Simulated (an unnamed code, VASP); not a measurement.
# Bi2S3 (Bismuthinite): VASP beside the unnamed code

Aim: how closely do two programs agree when they are given the same cell, functional and k mesh? The cell is taken from a series of runs on this material, whose earlier steps may have relaxed, scaled, displaced or heated it; both programs get it as it stands.

Program: the unnamed code. Level of theory: plane waves, with VASP 6.6.1 beside it; PBEsol. Results are calculated unless marked as measured.

### 1. Set-up

The structure is orthorhombic, space group Pnma (No. 62). Conventional cell: a = 11.305 Å, b = 3.981 Å, c = 11.147 Å, α = 90.00°, β = 90.00°, γ = 90.00°. Nearest to Bi lie 6 S at 2.67 to 3.07 Å. Nearest to Bi lie 7 S at 2.58 to 3.32 Å. Nearest to S lie 5 Bi at 2.67 to 3.32 Å. S has 3 Bi at 2.68 to 2.74 Å nearest. Nearest to S lie 5 Bi at 2.58 to 3.07 Å. Farther neighbours and most contacts between anions are not listed.

### 2. VASP: single point, PBEsol

A single point takes one fixed geometry, so differences don't come from the geometry; what else differs is listed under the comparison.

Lines of VASP's logs that name or quote its potential files are left out.

Input file INCAR:

```
SYSTEM = Bi2S3
PREC = Accurate
ENCUT = 400
EDIFF = 1E-06
NELM = 120
ISMEAR = -1
SIGMA = 0.02
LREAL = Auto
ALGO = Normal
GGA = PS
NBANDS = 224
LORBIT = 11
LWAVE = .FALSE.
LCHARG = .FALSE.
ISIF = 2
LASPH = .TRUE.
GGA_COMPAT = .FALSE.
EFERMI = MIDGAP
KPAR = 4
```

Input file POSCAR:

```
Bi2S3
1.0
   11.3050000000      0.0000000000      0.0000000000
    0.0000000000      7.9620000000      0.0000000000
    0.0000000000      0.0000000000     11.1470000000
Bi S
16 24
Direct
    0.5165000000      0.1250000000      0.1748000000
    0.5165000000      0.6250000000      0.1748000000
    0.9835000000      0.3750000000      0.6748000000
    0.9835000000      0.8750000000      0.6748000000
    0.0165000000      0.1250000000      0.3252000000
    0.0165000000      0.6250000000      0.3252000000
    0.4835000000      0.3750000000      0.8252000000
    0.4835000000      0.8750000000      0.8252000000
    0.6596000000      0.3750000000      0.4655000000
    0.6596000000      0.8750000000      0.4655000000
    0.8404000000      0.1250000000      0.9655000000
    0.8404000000      0.6250000000      0.9655000000
    0.1596000000      0.3750000000      0.0345000000
    0.1596000000      0.8750000000      0.0345000000
    0.3404000000      0.1250000000      0.5345000000
    0.3404000000      0.6250000000      0.5345000000
    0.6230000000      0.3750000000      0.0575000000
    0.6230000000      0.8750000000      0.0575000000
    0.8770000000      0.1250000000      0.5575000000
    0.8770000000      0.6250000000      0.5575000000
    0.1230000000      0.3750000000      0.4425000000
    0.1230000000      0.8750000000      0.4425000000
    0.3770000000      0.1250000000      0.9425000000
    0.3770000000      0.6250000000      0.9425000000
    0.7153000000      0.1250000000      0.3063000000
    0.7153000000      0.6250000000      0.3063000000
    0.7847000000      0.3750000000      0.8063000000
    0.7847000000      0.8750000000      0.8063000000
    0.2153000000      0.1250000000      0.1937000000
    0.2153000000      0.6250000000      0.1937000000
    0.2847000000      0.3750000000      0.6937000000
    0.2847000000      0.8750000000      0.6937000000
    0.4508000000      0.3750000000      0.3730000000
    0.4508000000      0.8750000000      0.3730000000
    0.0492000000      0.1250000000      0.8730000000
    0.0492000000      0.6250000000      0.8730000000
    0.9508000000      0.3750000000      0.1270000000
    0.9508000000      0.8750000000      0.1270000000
    0.5492000000      0.1250000000      0.6270000000
    0.5492000000      0.6250000000      0.6270000000
```

Input file KPOINTS:

```
Automatic mesh
0
Gamma
2 4 2
0 0 0
```

Potentials, in the order of the species: Bi_d and S (PBE family, release 64).

Started as:

```
> mpirun -np 4 vasp_std
```

Numbers of over 12 decimals in the logs are rounded to 6 here.

The log of the run:

```text
[banner, memory and clock lines left out]
running    4 mpi-ranks, on    1 nodes
[...]
|                                                                             |
|               ----> ADVICE to this user running VASP <----                  |
|                                                                             |
|     You enforced a specific xc type in the INCAR file but a different       |
|     [... a line on the potential file left out ...]
|     I HOPE YOU KNOW WHAT YOU ARE DOING!                                     |
|                                                                             |

 LDA part: xc-table for (Slater+PW92), standard interpolation
 POSCAR, INCAR and KPOINTS ok, starting setup
[...]
entering main loop
       N       E                     dE             d eps       ncg     rms          rms(c)
DAV:   1     0.427763936714E+04    0.42776E+04   -0.15373E+05  5408   0.155E+03
DAV:   3    -0.138768899236E+03   -0.67877E+03   -0.64513E+03  6352   0.209E+02
DAV:   4    -0.196207405358E+03   -0.57439E+02   -0.56376E+02  6360   0.575E+01
DAV:   5    -0.199225595451E+03   -0.30182E+01   -0.29999E+01  7256   0.124E+01    0.235E+01
[...]
DAV:  14    -0.189359519204E+03   -0.52105E-05   -0.18618E-05  5728   0.964E-03    0.309E-02
DAV:  15    -0.189359523812E+03   -0.46083E-05   -0.77202E-06  4968   0.576E-03    0.114E-02
DAV:  16    -0.189359523914E+03   -0.10175E-06   -0.17551E-06  3992   0.525E-03
   1 F= -.18935952E+03 E0= -.18935952E+03  d E =-.360249E-15
```

Parts of OUTCAR (step 2):

```text
  Total        0.4002317     -4.6535466     -5.4695597      0.0000000     -0.0000000      0.0000000
  in kB        0.6391037     -7.4309426     -8.7339803      0.0000000     -0.0000000      0.0000000
  external PRESSURE =      -5.1752731 kB  Pullay stress =       0.0000000 kB

 POSITION                                       TOTAL-FORCE (eV/Angst)
 -----------------------------------------------------------------------------------
      5.83903      0.99525      1.94850        -0.153146     -0.000000      0.021201
      5.83903      4.97625      1.94850        -0.153146     -0.000000      0.021201
     11.11847      2.98575      7.52200         0.153146     -0.000000      0.021201
     11.11847      6.96675      7.52200         0.153146     -0.000000      0.021201
      0.18653      0.99525      3.62500        -0.153146      0.000000     -0.021201
      0.18653      4.97625      3.62500        -0.153146      0.000000     -0.021201
      5.46597      2.98575      9.19850         0.153146     -0.000000     -0.021201
      5.46597      6.96675      9.19850         0.153146      0.000000     -0.021201
      7.45678      2.98575      5.18893         0.159307     -0.000000      0.163204
      7.45678      6.96675      5.18893         0.159307     -0.000000      0.163204
      9.50072      0.99525     10.76243        -0.159307      0.000000      0.163204
      9.50072      4.97625     10.76243        -0.159307      0.000000      0.163204
      1.80428      2.98575      0.38457         0.159307     -0.000000     -0.163204
      1.80428      6.96675      0.38457         0.159307     -0.000000     -0.163204
[...]
-----------------------------------------------------------------------------------
    total drift:                                0.000000      0.000000     -0.000000

  FREE ENERGIE OF THE ION-ELECTRON SYSTEM (eV)
  ---------------------------------------------------
  free  energy   TOTEN  =      -189.3595239142 eV

  energy  without entropy=     -189.3595239142  energy(sigma->0) =     -189.35952391

[... 3 further parts left out ...]
[key lines of the parts left out:]
E-fermi :   5.7882
```

The run ends at a pressure of -0.52 GPa, with forces up to 0.23 eV/Å.

### 3. The unnamed code: single point, PBEsol

Unnamed-code runs on PAW files that the input asks for by source.

The same cell, functional, mesh and smearing now go to the unnamed code, which takes its cutoff from its data sets.

Input file input.yaml:

```yaml
crystal:
  lattice:
    - [11.305, 0.0, 0.0]
    - [0.0, 7.962, 0.0]
    - [0.0, 0.0, 11.147]
  atoms:
    - { symbol: Bi, position: [0.5165, 0.125, 0.1748] }
    - { symbol: Bi, position: [0.5165, 0.625, 0.1748] }
    - { symbol: Bi, position: [0.9835, 0.375, 0.6748] }
    - { symbol: Bi, position: [0.9835, 0.875, 0.6748] }
    - { symbol: Bi, position: [0.0165, 0.125, 0.3252] }
    - { symbol: Bi, position: [0.0165, 0.625, 0.3252] }
    - { symbol: Bi, position: [0.4835, 0.375, 0.8252] }
    - { symbol: Bi, position: [0.4835, 0.875, 0.8252] }
    - { symbol: Bi, position: [0.6596, 0.375, 0.4655] }
    - { symbol: Bi, position: [0.6596, 0.875, 0.4655] }
    - { symbol: Bi, position: [0.8404, 0.125, 0.9655] }
    - { symbol: Bi, position: [0.8404, 0.625, 0.9655] }
    - { symbol: Bi, position: [0.1596, 0.375, 0.0345] }
    - { symbol: Bi, position: [0.1596, 0.875, 0.0345] }
    - { symbol: Bi, position: [0.3404, 0.125, 0.5345] }
    - { symbol: Bi, position: [0.3404, 0.625, 0.5345] }
    - { symbol: S, position: [0.623, 0.375, 0.0575] }
    - { symbol: S, position: [0.623, 0.875, 0.0575] }
    - { symbol: S, position: [0.877, 0.125, 0.5575] }
    - { symbol: S, position: [0.877, 0.625, 0.5575] }
    - { symbol: S, position: [0.123, 0.375, 0.4425] }
    - { symbol: S, position: [0.123, 0.875, 0.4425] }
    - { symbol: S, position: [0.377, 0.125, 0.9425] }
    - { symbol: S, position: [0.377, 0.625, 0.9425] }
    - { symbol: S, position: [0.7153, 0.125, 0.3063] }
    - { symbol: S, position: [0.7153, 0.625, 0.3063] }
    - { symbol: S, position: [0.7847, 0.375, 0.8063] }
    - { symbol: S, position: [0.7847, 0.875, 0.8063] }
    - { symbol: S, position: [0.2153, 0.125, 0.1937] }
    - { symbol: S, position: [0.2153, 0.625, 0.1937] }
    - { symbol: S, position: [0.2847, 0.375, 0.6937] }
    - { symbol: S, position: [0.2847, 0.875, 0.6937] }
    - { symbol: S, position: [0.4508, 0.375, 0.373] }
    - { symbol: S, position: [0.4508, 0.875, 0.373] }
    - { symbol: S, position: [0.0492, 0.125, 0.873] }
    - { symbol: S, position: [0.0492, 0.625, 0.873] }
    - { symbol: S, position: [0.9508, 0.375, 0.127] }
    - { symbol: S, position: [0.9508, 0.875, 0.127] }
    - { symbol: S, position: [0.5492, 0.125, 0.627] }
    - { symbol: S, position: [0.5492, 0.625, 0.627] }
kpoints:
  mp_grid: { grid: [2, 4, 2] }
scf:
  occupations: { method: fermi_dirac, width: 0.02 }
  n_extra_bands: 24
hamiltonian:
  xc: pbesol
  pseudopotentials: { kind: paw, source: dft }
output:
  forces: true
  core_levels:
    shells: { S: ["2s"], Bi: ["4f"] }
    counted_from: conduction_bottom
    add_spin: false
```

Started as:

```
> dft run input.yaml --threads 4 --pin off --max-ram 14336MiB --backend cpu --events-out ev --progress --plain --runs-dir out
```

The log of the run:

```text
scf.n_extra_bands = 24 over 256 filled bands (N_el = 512.0): the run solves 280 bands
Engine: dft, aarch64-unknown-linux-gnu
Pseudopotentials: kind: paw
Pseudopotential: Bi, paw, valence charge 23, recommended cutoff 500 eV (normal), Bi.paw
Pseudopotential: S, paw, valence charge 6, recommended cutoff 510 eV (normal), S.paw
Functional definition: PBEsol
  exchange = pbesol_x
  correlation = pbesol_c
Crystal: 40 atoms, lattice volume = 1003.346 Å³
Basis set: ecut = 510 eV, 26281 PW (Γ), exchange–correlation on 192×144×192 points (8 copies of the dense FFT grid, shifted against one another)
Bands: 280, of which v1, the nominal top of the filled ones, is band 256 counted from 1 (255 counted from 0)
Symmetry: 16 space group operations
Space group: Pnma (ITA 62), of the structure as read, at distance tolerance 1.0e-4 Å
k-points: 12 of 16
Non-local potential: Bi, projectors of the file, l = 0: 3, l = 1: 3, l = 2: 3, l = 3: 2
Non-local potential: S, projectors of the file, l = 0: 2, l = 1: 2, l = 2: 2
PAW form: soft (Blöchl's): semilocal exchange-correlation on the pseudo side does not see the compensation charge
PAW frozen core: Bi, regenerated for the run's functional, and the local potential with it (the file was generated under x = pbe(κ = 0.804, μ = 0.219515), c = pbe(β = 0.066725))
PAW frozen core: S, regenerated for the run's functional, and the local potential with it (the file was generated under x = pbe(κ = 0.804, μ = 0.219515), c = pbe(β = 0.066725))
PAW one-centre angular grid: Bi, 590 points (default); XC on 64 Gauss nodes
PAW one-centre angular grid: S, 110 points (default); XC on 64 Gauss nodes
Initial density: superposition of atomic densities (chi_scale 0.1, normalization cell, long waves kept (reshape's long-wave potential 0.02 eV rms))
Initial wavefunctions: pseudopotential atomic-orbital guess
Functional: x = pbesol(κ = 0.804, μ = 0.123457), c = pbesol(β = 0.046)
SCF iter   1: F=—  HF=-275937.281305 eV  |F-HF|=—  |Δ(HF+E_count)|=         —  Δρ=2.81e-2  dr2=8.46e0  ethr=3.10e-3  ⟨swp⟩=6.0  Hψ=12765  notcnv=0
preconditioner: auto → Resta (q_TF=auto, 2.439 Å⁻¹)  ε∞=3.3  [insulator: Δε(μ)=1.658 eV  Ē_g=15.289 eV  σ=0.020 eV  W_gap=1.00  n_scr=250 (ndim 8)  ℏωp=23.0 eV  f_vac=0.013  D(μ)=0.00/eV (n_scr^D=0)  ε∞_Penn≈3.3]
SCF iter   2: F=—  HF=-275935.381135 eV  |F-HF|=—  |Δ(HF+E_count)|=    1.90e0  Δρ=1.40e-2  dr2=1.57e0  ethr=1.65e-3  ⟨swp⟩=2.0  Hψ=4209  notcnv=0  defer=224
SCF iter   3: F=—  HF=-275935.168897 eV  |F-HF|=—  |Δ(HF+E_count)|=   2.12e-1  Δρ=3.99e-3  dr2=1.36e-1  ethr=3.07e-4  ⟨swp⟩=3.0  Hψ=5506  notcnv=0  defer=224
SCF iter   4: F=—  HF=-275935.176725 eV  |F-HF|=—  |Δ(HF+E_count)|=   7.83e-3  Δρ=7.57e-4  dr2=7.75e-3  ethr=2.66e-5  ⟨swp⟩=2.1  Hψ=4087  notcnv=0  defer=224
SCF iter   5: F=—  HF=-275935.180326 eV  |F-HF|=—  |Δ(HF+E_count)|=   3.60e-3  Δρ=2.92e-4  dr2=1.48e-3  ethr=1.51e-6  ⟨swp⟩=2.0  Hψ=4303  notcnv=0  defer=224
SCF iter   6: F=—  HF=-275935.181342 eV  |F-HF|=—  |Δ(HF+E_count)|=   1.02e-3  Δρ=1.83e-4  dr2=9.95e-4  ethr=2.89e-7  ⟨swp⟩=2.0  Hψ=5175  notcnv=0  defer=224
SCF iter   7: F=—  HF=-275935.181407 eV  |F-HF|=—  |Δ(HF+E_count)|=   6.46e-5  Δρ=4.39e-5  dr2=2.61e-5  ethr=1.94e-7  ⟨swp⟩=2.0  Hψ=4210  notcnv=0  defer=224
SCF iter   8: F=—  HF=-275935.180922 eV  |F-HF|=—  |Δ(HF+E_count)|=   4.84e-4  Δρ=1.56e-5  dr2=2.99e-6  ethr=5.09e-9  ⟨swp⟩=2.0  Hψ=4875  notcnv=0  defer=224
SCF iter   9: F=—  HF=-275935.180925 eV  |F-HF|=—  |Δ(HF+E_count)|=   3.11e-6  Δρ=6.72e-6  dr2=6.79e-7  ethr=5.83e-10  ⟨swp⟩=2.0  Hψ=4472  notcnv=0  defer=224
SCF iter  10: F=-275935.180925 eV  HF=-275935.180925 eV  |F-HF|=5.82e-9  |Δ(HF+E_count)|=   3.02e-8  Δρ=2.16e-6  dr2=8.02e-8  ethr=1.95e-11  ⟨swp⟩=9.2  Hψ=18601  notcnv=0
SCF 1 converged in 10 iterations: F = -275935.180925 eV  dr2 = 8.02e-8
  greatest PAW one-centre occupation: 1.000 electrons in one spin orbital (limit 2), on the Bi atom at site 7 (counted from 0), in its partial waves of l = 0
── core hole 1/5: 4f of Bi 0 ──
── 4f of Bi 0: 158.840 eV over the cell without the hole, in 13 iterations ──
── core hole 2/5: 4f of Bi 8 ──
── 4f of Bi 8: 158.941 eV over the cell without the hole, in 12 iterations ──
── core hole 3/5: 2s of S 16 ──
── 2s of S 16: 214.832 eV over the cell without the hole, in 11 iterations ──
── core hole 4/5: 2s of S 24 ──
── 2s of S 24: 214.946 eV over the cell without the hole, in 11 iterations ──
── core hole 5/5: 2s of S 32 ──
── 2s of S 32: 215.002 eV over the cell without the hole, in 11 iterations ──
SCF converged after 10 iterations
Free energy (F): -275935.180925 eV
Harris-Foulkes:  -275935.180925 eV  (|F-HF|=5.82e-9)
Internal energy: -275935.180925 eV  (E = F + TS)
E sigma→0 (E₀):  -275935.180925 eV
Fermi energy:    9.087484 eV
--- Per-component energies (eV) ---
  E_band       = -14084.845365
  E_kinetic    = 12151.899779
[...]
k-point 2: bands = [... 252 lower, 8.1652, 8.2108, 8.2494, 8.2829, 9.9429, 10.2596, 10.3669, 10.5470, ... 20 higher]
  k-point 11: bands = [... 252 lower, 8.2007, 8.2007, 8.2007, 8.2007, 10.6913, 10.6913, 10.6913, 10.6913, ... 20 higher]
--- Core levels from the conduction bottom, as differences alone (as output.core_levels.counted_from types it; a hole's nearest image at 8.0 Å) ---
  the holes have no spin, as output.core_levels.add_spin types it
  atom         alike  shell      binding/eV   shift/eV difference/eV images/eV   SCF
  Bi 0             8     4f               –     +0.000       158.840         –    13
  Bi 8             8     4f               –     +0.101       158.941         –    12
  S 16             8     2s               –     +0.000       214.832         –    11
  S 24             8     2s               –     +0.114       214.946         –    11
  S 32             8     2s               –     +0.170       215.002         –    11
  the dataset of Bi with a 4f hole: scattering error 0.007 eV; free atom: Dirac core, large and small components
  the two lines of Bi's 4f: 4f5/2 +3.001 eV and 4f7/2 -2.251 eV off its levels, 3 : 4 in strength
  the dataset of S with a 2s hole: scattering error 0.001 eV (0.001 eV in the local channel); free atom: scalar-relativistic, large components (the file's core density is near none of the free atoms compared)
```

The job ended after 19 min (4 threads of Arm Neoverse V2, shared host; peak memory 8.3 GiB).

The column dr2 measures how far the density is from self-consistency, as an energy; F and HF (Harris–Foulkes) agree once it is small.

### 4. Comparison

Known differences besides the potentials themselves: the data sets hold 512 valence electrons in the unnamed code (on PAW files that the input asks for by source) and 384 in VASP; the cutoff is 510 eV in the unnamed code and 400 eV in VASP (PREC = Accurate, projectors in real space); the unnamed code makes its cores anew for this functional, VASP keeps those of its PBE data sets. Total energies have different zeros and are not compared.

Compared:

| quantity | unnamed code | VASP | difference |
| --- | --- | --- | --- |
| gap on the k mesh (eV) | 1.366 | 1.367 | -0.001 |

Forces on 7 of the 40 atoms, those with the largest forces and the largest differences (eV/Å; atoms numbered as in POSCAR):

| atom | unnamed code x, y, z | VASP x, y, z |
| --- | --- | --- |
| Bi9 | 0.170, 0.000, 0.170 | 0.159, 0.000, 0.163 |
| Bi10 | 0.170, 0.000, 0.170 | 0.159, 0.000, 0.163 |
| Bi11 | -0.170, 0.000, 0.170 | -0.159, 0.000, 0.163 |
| Bi13 | 0.170, 0.000, -0.170 | 0.159, 0.000, -0.163 |
| Bi14 | 0.170, 0.000, -0.170 | 0.159, 0.000, -0.163 |
| Bi15 | -0.170, 0.000, -0.170 | -0.159, 0.000, -0.163 |
| Bi16 | -0.170, 0.000, -0.170 | -0.159, 0.000, -0.163 |

The forces differ by 4.5 meV/Å r.m.s., which is 4.5 % of the r.m.s. force of 0.100 eV/Å (both taken over all components). A gap on the mesh is an upper bound, since the band edges may lie between its points; neither run holds spin-orbit coupling, which can move the band edges of a compound of Bi.

### 5. Results

```json
{"r.m.s. force difference (single point, PBEsol)": "4.5 meV/Å"}
```

In words: The r.m.s. force difference is 4.5 meV/Å (single point, PBEsol), within the 12 meV/Å picked in this series as the mark of a large difference. The data sets hold unlike numbers of valence electrons (512 in the unnamed code and 384 in VASP), so part of the differences may come from the potentials. How closely two codes agree says nothing of how well the functional describes the real material.

[Lines on the potential files, build, host, timing and source positions are cut from VASP's logs without a mark.]

[Logs are printed without paths, hosts, clocks, repeated set-up lines and the standing remarks that a program may print on its own settings, such as how far it seeks lower states.]

[Hosts, paths, dates, database ids (printed as entryN), source tags and the programs' standing remarks are cut or masked in the printed files.]

[VASP runs that did not converge can be left out without a line of their own.]
